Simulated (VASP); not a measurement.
# Ti3C in VASP: further runs, part 2 of 2

VASP 6.6.1. The steps go on from the part before.

**4. Relaxation of the atoms, PBEsol**

File INCAR:

```
PREC = Accurate
ENCUT = 520
EDIFF = 1E-6
ISMEAR = 0
SIGMA = 0.1
LREAL = False
LASPH = True
NELM = 60
ALGO = Normal
ISIF = 2
LWAVE = False
LCHARG = False
LDIPOL = True
IDIPOL = 3
DIPOL = 0.5 0.5 0.367
GGA = PS
IBRION = 2
NSW = 36
EDIFFG = -0.025
LUSENCCL = False
```

File KPOINTS:

```
regular mesh
0
Gamma
  10 10 1
```

File POSCAR:

```
Ti3C
1.0
    2.7797925781      0.0000000000      0.0000000000
   -0.9265975260      2.6208135764      0.0000000000
    0.0000000000      0.0000000000     19.7756614792
Ti C
3 1
Selective dynamics
Direct
    0.5000000000      0.5000000000      0.2022688346  F F F
    0.0000000000      0.0000000000      0.3106574497  F F F
    0.5000000000      0.5000000000      0.4184771006  F F F
    0.5000000000      0.5000000000      0.5378157130  F F T
```

Potentials or basis: VASP PAW PBE potentials, release 64 (Ti_sv, C).

Run with:

```
cat potpaw_PBE.64/Ti_sv/POTCAR potpaw_PBE.64/C/POTCAR > POTCAR
mpirun -np 1 vasp_std > vasp.out
```

OUTCAR:

```text
PREC = Accurate
   ENCUT = 520
   EDIFF = 1E-6
   ISMEAR = 0
   LREAL = False
   LASPH = True
   NELM = 60
   ISIF = 2
   GGA = PS
   IBRION = 2
   NSW = 36
   EDIFFG = -0.025

 ion  position               nearest neighbor table
   1  0.500  0.500  0.202-   2 2.68   2 2.68
   2  0.000  0.000  0.311-   3 2.67   3 2.67   1 2.68   1 2.68
   3  0.500  0.500  0.418-   4 2.36   2 2.67   2 2.67
   4  0.500  0.500  0.538-   3 2.36

  LATTYP: Found a base centered orthorhombic cell.
 ALAT       =     3.2098279866
 B/A-ratio  =     1.4142135623
 C/A-ratio  =     6.1609723518

  Lattice vectors:

 A1 = (   2.7797925781,   0.0000000000,   0.0000000000)
 A2 = (  -0.9265975260,   2.6208135764,   0.0000000000)
 A3 = (   0.0000000000,   0.0000000000,  19.7756614792)

Analysis of symmetry for initial positions (statically):
=====================================================================
 Subroutine PRICEL returns:
 Original cell was already a primitive cell.

 Routine SETGRP: Setting up the symmetry group for a
 base centered orthorhombic supercell.

 Subroutine GETGRP returns: Found  4 space group operations
 (whereof  4 operations were pure point group operations)
 out of a pool of  8 trial point group operations.

The static configuration has the point symmetry C_2v.

Analysis of symmetry for dynamics (positions and initial velocities):
=====================================================================
 Subroutine PRICEL returns:
 Original cell was already a primitive cell.

 Routine SETGRP: Setting up the symmetry group for a
 base centered orthorhombic supercell.

 Subroutine GETGRP returns: Found  4 space group operations
 (whereof  4 operations were pure point group operations)
[... 150 lines left out ...]
   LRPA    =     F    only Hartree local field effects (RPA)
 conjugate gradient relaxation of ions
 non-spin polarized calculation
 Gauss-broadening in eV      SIGMA  =   0.10
  energy-cutoff  :      520.00
  volume of cell :      144.07
 maximum number of plane-waves:      3916
 NGX is ok and might be reduce to    24
   NGX = 11   NGY = 11   NGZ = 73

 dipolmoment           0.000000      0.000000     -0.000962 electrons x Angstroem

--------------------------------------- Ionic step        1  -------------------------------------------

 number of electron      40.0000008 magnetization

 Free energy of the ion-electron system (eV)
  ---------------------------------------------------
  ext. energy  EPLUGINS =         0.00000000
  ---------------------------------------------------
  free energy    TOTEN  =       -27.67845850 eV

  energy without entropy =      -27.63725108  energy(sigma->0) =      -27.65785479

------------------------ aborting loop because EDIFF is reached ----------------------------------------

  FORCE on cell =-STRESS in cart. coord.  units (eV):
  Direction    XX          YY          ZZ          XY          YZ          ZX
  --------------------------------------------------------------------------------------
  -------------------------------------------------------------------------------------
  Total       -2.8135399     -2.6113285     -4.4159478      0.2859702      0.0000000      0.0000000
  in kB      -31.2884556    -29.0397284    -49.1083083      3.1801806      0.0000000      0.0000000
  external PRESSURE =     -36.4788308 kB  Pullay stress =       0.0000000 kB
[... 215 lines left out ...]
--------------------------------------- Ionic step        7  -------------------------------------------

 number of electron      40.0000008 magnetization

 dipolmoment           0.000000      0.000000      0.098389 electrons x Angstroem

 Free energy of the ion-electron system (eV)
  ---------------------------------------------------
  ext. energy  EPLUGINS =         0.00000000
  ---------------------------------------------------
  free energy    TOTEN  =       -28.27571167 eV

  energy without entropy =      -28.23462886  energy(sigma->0) =      -28.25517026

 E-fermi :  -0.2076     XC(G=0):  -5.7449

 val. band max:       -0.2103557872   @ k =   0.5000   0.1000   0.0000
 cond. band min:      -0.2069712162   @ k =  -0.2000   0.2000   0.0000
 fundamental gap:      0.0033845710
 Fermi energy:        -0.2075735110

 k-point     1 :       0.0000    0.0000    0.0000
  band No.  band energies     occupation
      1     -56.5638      2.00000
      2     -56.2298      2.00000
      3     -56.0561      2.00000
      4     -33.1117      2.00000
      5     -32.6897      2.00000
      6     -32.6687      2.00000
[... 637 lines left out ...]
     23       0.6128      0.00000
     24       0.9695      0.00000

 [... further k-points ...]

------------------------ aborting loop because EDIFF is reached ----------------------------------------

 vacuum level on the upper side and lower side of the slab       (xc-potential included)         1.038        -1.407

  FORCE on cell =-STRESS in cart. coord.  units (eV):
  Direction    XX          YY          ZZ          XY          YZ          ZX
  --------------------------------------------------------------------------------------
  -------------------------------------------------------------------------------------
  Total       -1.3286413     -1.4653521      0.4940470     -0.1933383      0.0000000      0.0000000
  in kB      -14.7753849    -16.2957008      5.4941350     -2.1500514      0.0000000      0.0000000
  external PRESSURE =      -8.5256502 kB  Pullay stress =       0.0000000 kB
[... 19 lines left out ...]
  FREE ENERGIE OF THE ION-ELECTRON SYSTEM (eV)
  ---------------------------------------------------
  free  energy   TOTEN  =       -28.2757116672 eV

  energy  without entropy=      -28.2346288619  energy(sigma->0) =      -28.25517026

 reached required accuracy - stopping structural energy minimisation

 vacuum level on the upper side and lower side of the slab         6.546         4.028
```

OSZICAR:

```text
N       E                     dE             d eps       ncg     rms          rms(c)
DAV:   1     0.450525542904E+03    0.45053E+03   -0.22254E+04  1672   0.169E+03
DAV:   2     0.268040627948E+02   -0.42372E+03   -0.42102E+03  1640   0.501E+02
DAV:   3    -0.240839134313E+02   -0.50888E+02   -0.50361E+02  2856   0.151E+02
[... 127 lines left out ...]
DAV:   4    -0.282757094164E+02    0.93697E-04   -0.33135E-03  2360   0.350E-01    0.573E-02
DAV:   5    -0.282757163750E+02   -0.69587E-05   -0.17649E-04  2232   0.103E-01    0.300E-02
DAV:   6    -0.282757139003E+02    0.24747E-05   -0.64397E-05  2176   0.645E-02    0.130E-02
DAV:   7    -0.282757125698E+02    0.13305E-05   -0.43228E-05  1856   0.671E-02    0.748E-03
DAV:   8    -0.282757116672E+02    0.90265E-06   -0.90098E-06  1768   0.262E-02
   7 F= -.28275712E+02 E0= -.28255170E+02  d E =-.164822E-03
```

Wall time 3.8 min (1 × NVIDIA H100 80GB with 1 thread of AMD EPYC 7R13 (Zen 3), shared host); peak memory 1.3 GiB.

What came out:

```yaml
Free_energy: -28.2757 eV
Energy_gained_by_relaxing: 149.3 meV/atom
Ionic_steps: 7
Band_gap_on_the_k_mesh: zero (band 20 reaches 0.24 eV, above the bottom of band 21 at -0.44 eV)
```

The path:
```csv
step,energy change (eV),largest force on free atoms (eV/Å),pressure (GPa)
1,0.0000,2.0026,-3.65
2,-0.1905,1.9206,-3.29
3,-0.5895,0.4108,-1.26
4,-0.5858,0.5602,-0.34
5,-0.5972,0.0381,-0.89
6,-0.5971,0.0620,-0.80
7,-0.5973,0.0021,-0.85
```

Final structure:
```
Ti C
1.0
     2.77979    0.00000    0.00000
    -0.92660    2.62081    0.00000
     0.00000    0.00000   19.77566
Ti C
3 1
Cartesian
  0.9266 1.3104 4.0000
  0.0000 0.0000 6.1435
  0.9266 1.3104 8.2757
  0.9266 1.3104 10.2125
```

Caveat: the PAW data sets were made with another functional, which shifts forces and pressure a little.

**5. Relaxation of the atoms, PBEsol**

File INCAR:

```
SYSTEM = Ti3C
PREC = Accurate ; ENCUT = 520
EDIFF = 1E-6 ; ISMEAR = 0
SIGMA = 0.1 ; LREAL = .FALSE.
LASPH = .TRUE. ; NELM = 100
ALGO = Normal ; ISIF = 2
LWAVE = .FALSE. ; LCHARG = .FALSE.
LDIPOL = .TRUE. ; IDIPOL = 3
DIPOL = 0.5 0.5 0.353 ; GGA = PS
IBRION = 2 ; NSW = 36
EDIFFG = -0.025 ; LUSENCCL = .FALSE.
```

File KPOINTS:

```
regular mesh
0
G
  10 10 1
  0 0 0
```

Edit POSCAR of step 4 so:

```diff
@@ -12,2 +12,2 @@
     0.5000000000      0.5000000000      0.4184771006  F F F
-    0.5000000000      0.5000000000      0.5378157130  F F T
+    1.0000000000      1.0000000000      0.4811804394  F F T
```

Potentials or basis: VASP PAW PBE potentials, release 64 (Ti_sv, C).

Run with:

```
cat potpaw_PBE.64/Ti_sv/POTCAR potpaw_PBE.64/C/POTCAR > POTCAR
mpirun -np 1 vasp_std > vasp.out
```

OUTCAR:

```text
SYSTEM = Ti3C
   PREC = Accurate
   ENCUT = 520
   EDIFF = 1E-6
   ISMEAR = 0
   LREAL = .FALSE.
   LASPH = .TRUE.
   NELM = 100
   ISIF = 2
   GGA = PS
   IBRION = 2
   NSW = 36
   EDIFFG = -0.025

 ion  position               nearest neighbor table
   1  0.500  0.500  0.202-   2 2.68   2 2.68
   2  0.000  0.000  0.311-   3 2.67   3 2.67   1 2.68   1 2.68
   3  0.500  0.500  0.418-   4 2.03   4 2.03   2 2.67   2 2.67
   4  0.000  0.000  0.481-   3 2.03   3 2.03

  LATTYP: Found a base centered orthorhombic cell.
 ALAT       =     3.2098279866
 B/A-ratio  =     1.4142135623
 C/A-ratio  =     6.1609723518

  Lattice vectors:

 A1 = (   2.7797925781,   0.0000000000,   0.0000000000)
 A2 = (  -0.9265975260,   2.6208135764,   0.0000000000)
 A3 = (   0.0000000000,   0.0000000000,  19.7756614792)

Analysis of symmetry for initial positions (statically):
=====================================================================
 Subroutine PRICEL returns:
 Original cell was already a primitive cell.

 Routine SETGRP: Setting up the symmetry group for a
 base centered orthorhombic supercell.

 Subroutine GETGRP returns: Found  4 space group operations
 (whereof  4 operations were pure point group operations)
 out of a pool of  8 trial point group operations.

The static configuration has the point symmetry C_2v.

Analysis of symmetry for dynamics (positions and initial velocities):
=====================================================================
 Subroutine PRICEL returns:
 Original cell was already a primitive cell.

 Routine SETGRP: Setting up the symmetry group for a
[... 149 lines left out ...]
   GGA     = PS    functional components
   LHFCALC =     F    Hartree Fock is set to
   AEXX    =    0.0000 exact exchange contribution
   IVDW    =     0    specifies the selected vdW correction
   LEPSILON=     F    determine dielectric tensor
   LRPA    =     F    only Hartree local field effects (RPA)
 conjugate gradient relaxation of ions
 non-spin polarized calculation
 Gauss-broadening in eV      SIGMA  =   0.10
  energy-cutoff  :      520.00
  volume of cell :      144.07
 maximum number of plane-waves:      3916
 NGX is ok and might be reduce to    24
   NGX = 11   NGY = 11   NGZ = 73

--------------------------------------- Ionic step        1  -------------------------------------------

 number of electron      40.0000007 magnetization

 Free energy of the ion-electron system (eV)
  ---------------------------------------------------
  ext. energy  EPLUGINS =         0.00000000
  ---------------------------------------------------
  free energy    TOTEN  =       -30.84523437 eV

  energy without entropy =      -30.80678749  energy(sigma->0) =      -30.82601093

------------------------ aborting loop because EDIFF is reached ----------------------------------------

  FORCE on cell =-STRESS in cart. coord.  units (eV):
  Direction    XX          YY          ZZ          XY          YZ          ZX
  --------------------------------------------------------------------------------------
  -------------------------------------------------------------------------------------
  Total        0.2448176      0.5128881     -1.8432962      0.3791090      0.0000000      0.0000000
  in kB        2.7225363      5.7036609    -20.4986928      4.2159469      0.0000000      0.0000000
  external PRESSURE =      -4.0241652 kB  Pullay stress =       0.0000000 kB
[... 63 lines left out ...]
--------------------------------------- Ionic step        3  -------------------------------------------

 number of electron      40.0000006 magnetization

 dipolmoment           0.000000      0.000000      0.082393 electrons x Angstroem

 Free energy of the ion-electron system (eV)
  ---------------------------------------------------
  ext. energy  EPLUGINS =         0.00000000
  ---------------------------------------------------
  free energy    TOTEN  =       -31.25692609 eV

  energy without entropy =      -31.22162008  energy(sigma->0) =      -31.23927308

 E-fermi :  -0.2895     XC(G=0):  -5.4085

 val. band max:       -0.2953041621   @ k =   0.3000   0.1000   0.0000
 cond. band min:      -0.2874499957   @ k =  -0.1000   0.1000   0.0000
 fundamental gap:      0.0078541664
 Fermi energy:        -0.2895204540

 k-point     1 :       0.0000    0.0000    0.0000
  band No.  band energies     occupation
      1     -56.6135      2.00000
      2     -56.2772      2.00000
      3     -55.6480      2.00000
      4     -33.1672      2.00000
      5     -32.7090      2.00000
      6     -32.6489      2.00000
[... 637 lines left out ...]
     23       0.6122      0.00000
     24       2.0322      0.00000

 [... further k-points ...]

------------------------ aborting loop because EDIFF is reached ----------------------------------------

 vacuum level on the upper side and lower side of the slab       (xc-potential included)         0.899        -1.093

  FORCE on cell =-STRESS in cart. coord.  units (eV):
  Direction    XX          YY          ZZ          XY          YZ          ZX
  --------------------------------------------------------------------------------------
  -------------------------------------------------------------------------------------
  Total        2.4803343      4.6449786      1.4329191      3.0612692      0.0000000      0.0000000
  in kB       27.5829854     51.6552842     15.9350233     34.0433715      0.0000000      0.0000000
  external PRESSURE =      31.7244310 kB  Pullay stress =       0.0000000 kB
[... 19 lines left out ...]
  FREE ENERGIE OF THE ION-ELECTRON SYSTEM (eV)
  ---------------------------------------------------
  free  energy   TOTEN  =       -31.2569260913 eV

  energy  without entropy=      -31.2216200751  energy(sigma->0) =      -31.23927308

 reached required accuracy - stopping structural energy minimisation

 vacuum level on the upper side and lower side of the slab         6.189         4.104
```

It took 5.5 min on 1 × NVIDIA H100 80GB with 1 thread of AMD EPYC 7R13 (Zen 3), shared host; peak memory 1.3 GiB.

What came out:

```yaml
Free_energy: -31.2569 eV
Energy_gained_by_relaxing: 102.9 meV/atom
Ionic_steps: 3
Band_gap_on_the_k_mesh: zero (band 20 reaches 0.02 eV, above the bottom of band 21 at -0.53 eV)
```

The path:
```tsv
step	energy change (eV)	largest force on free atoms (eV/Å)	pressure (GPa)
1	0.0000	2.6859	-0.40
2	-0.2839	1.6401	1.05
3	-0.4117	0.0216	3.17
```

Final structure:
```xyz
4
Lattice="2.7798 0.0000 0.0000 -0.9266 2.6208 0.0000 0.0000 0.0000 19.7757" Properties=species:S:1:pos:R:3 pbc="T T T"
Ti    0.9266    1.3104    4.0000
Ti    0.0000    0.0000    6.1435
Ti    0.9266    1.3104    8.2757
C     0.0000    0.0000    9.2358
```

Caveat: the PAW data sets were made with another functional, which shifts forces and pressure a little.
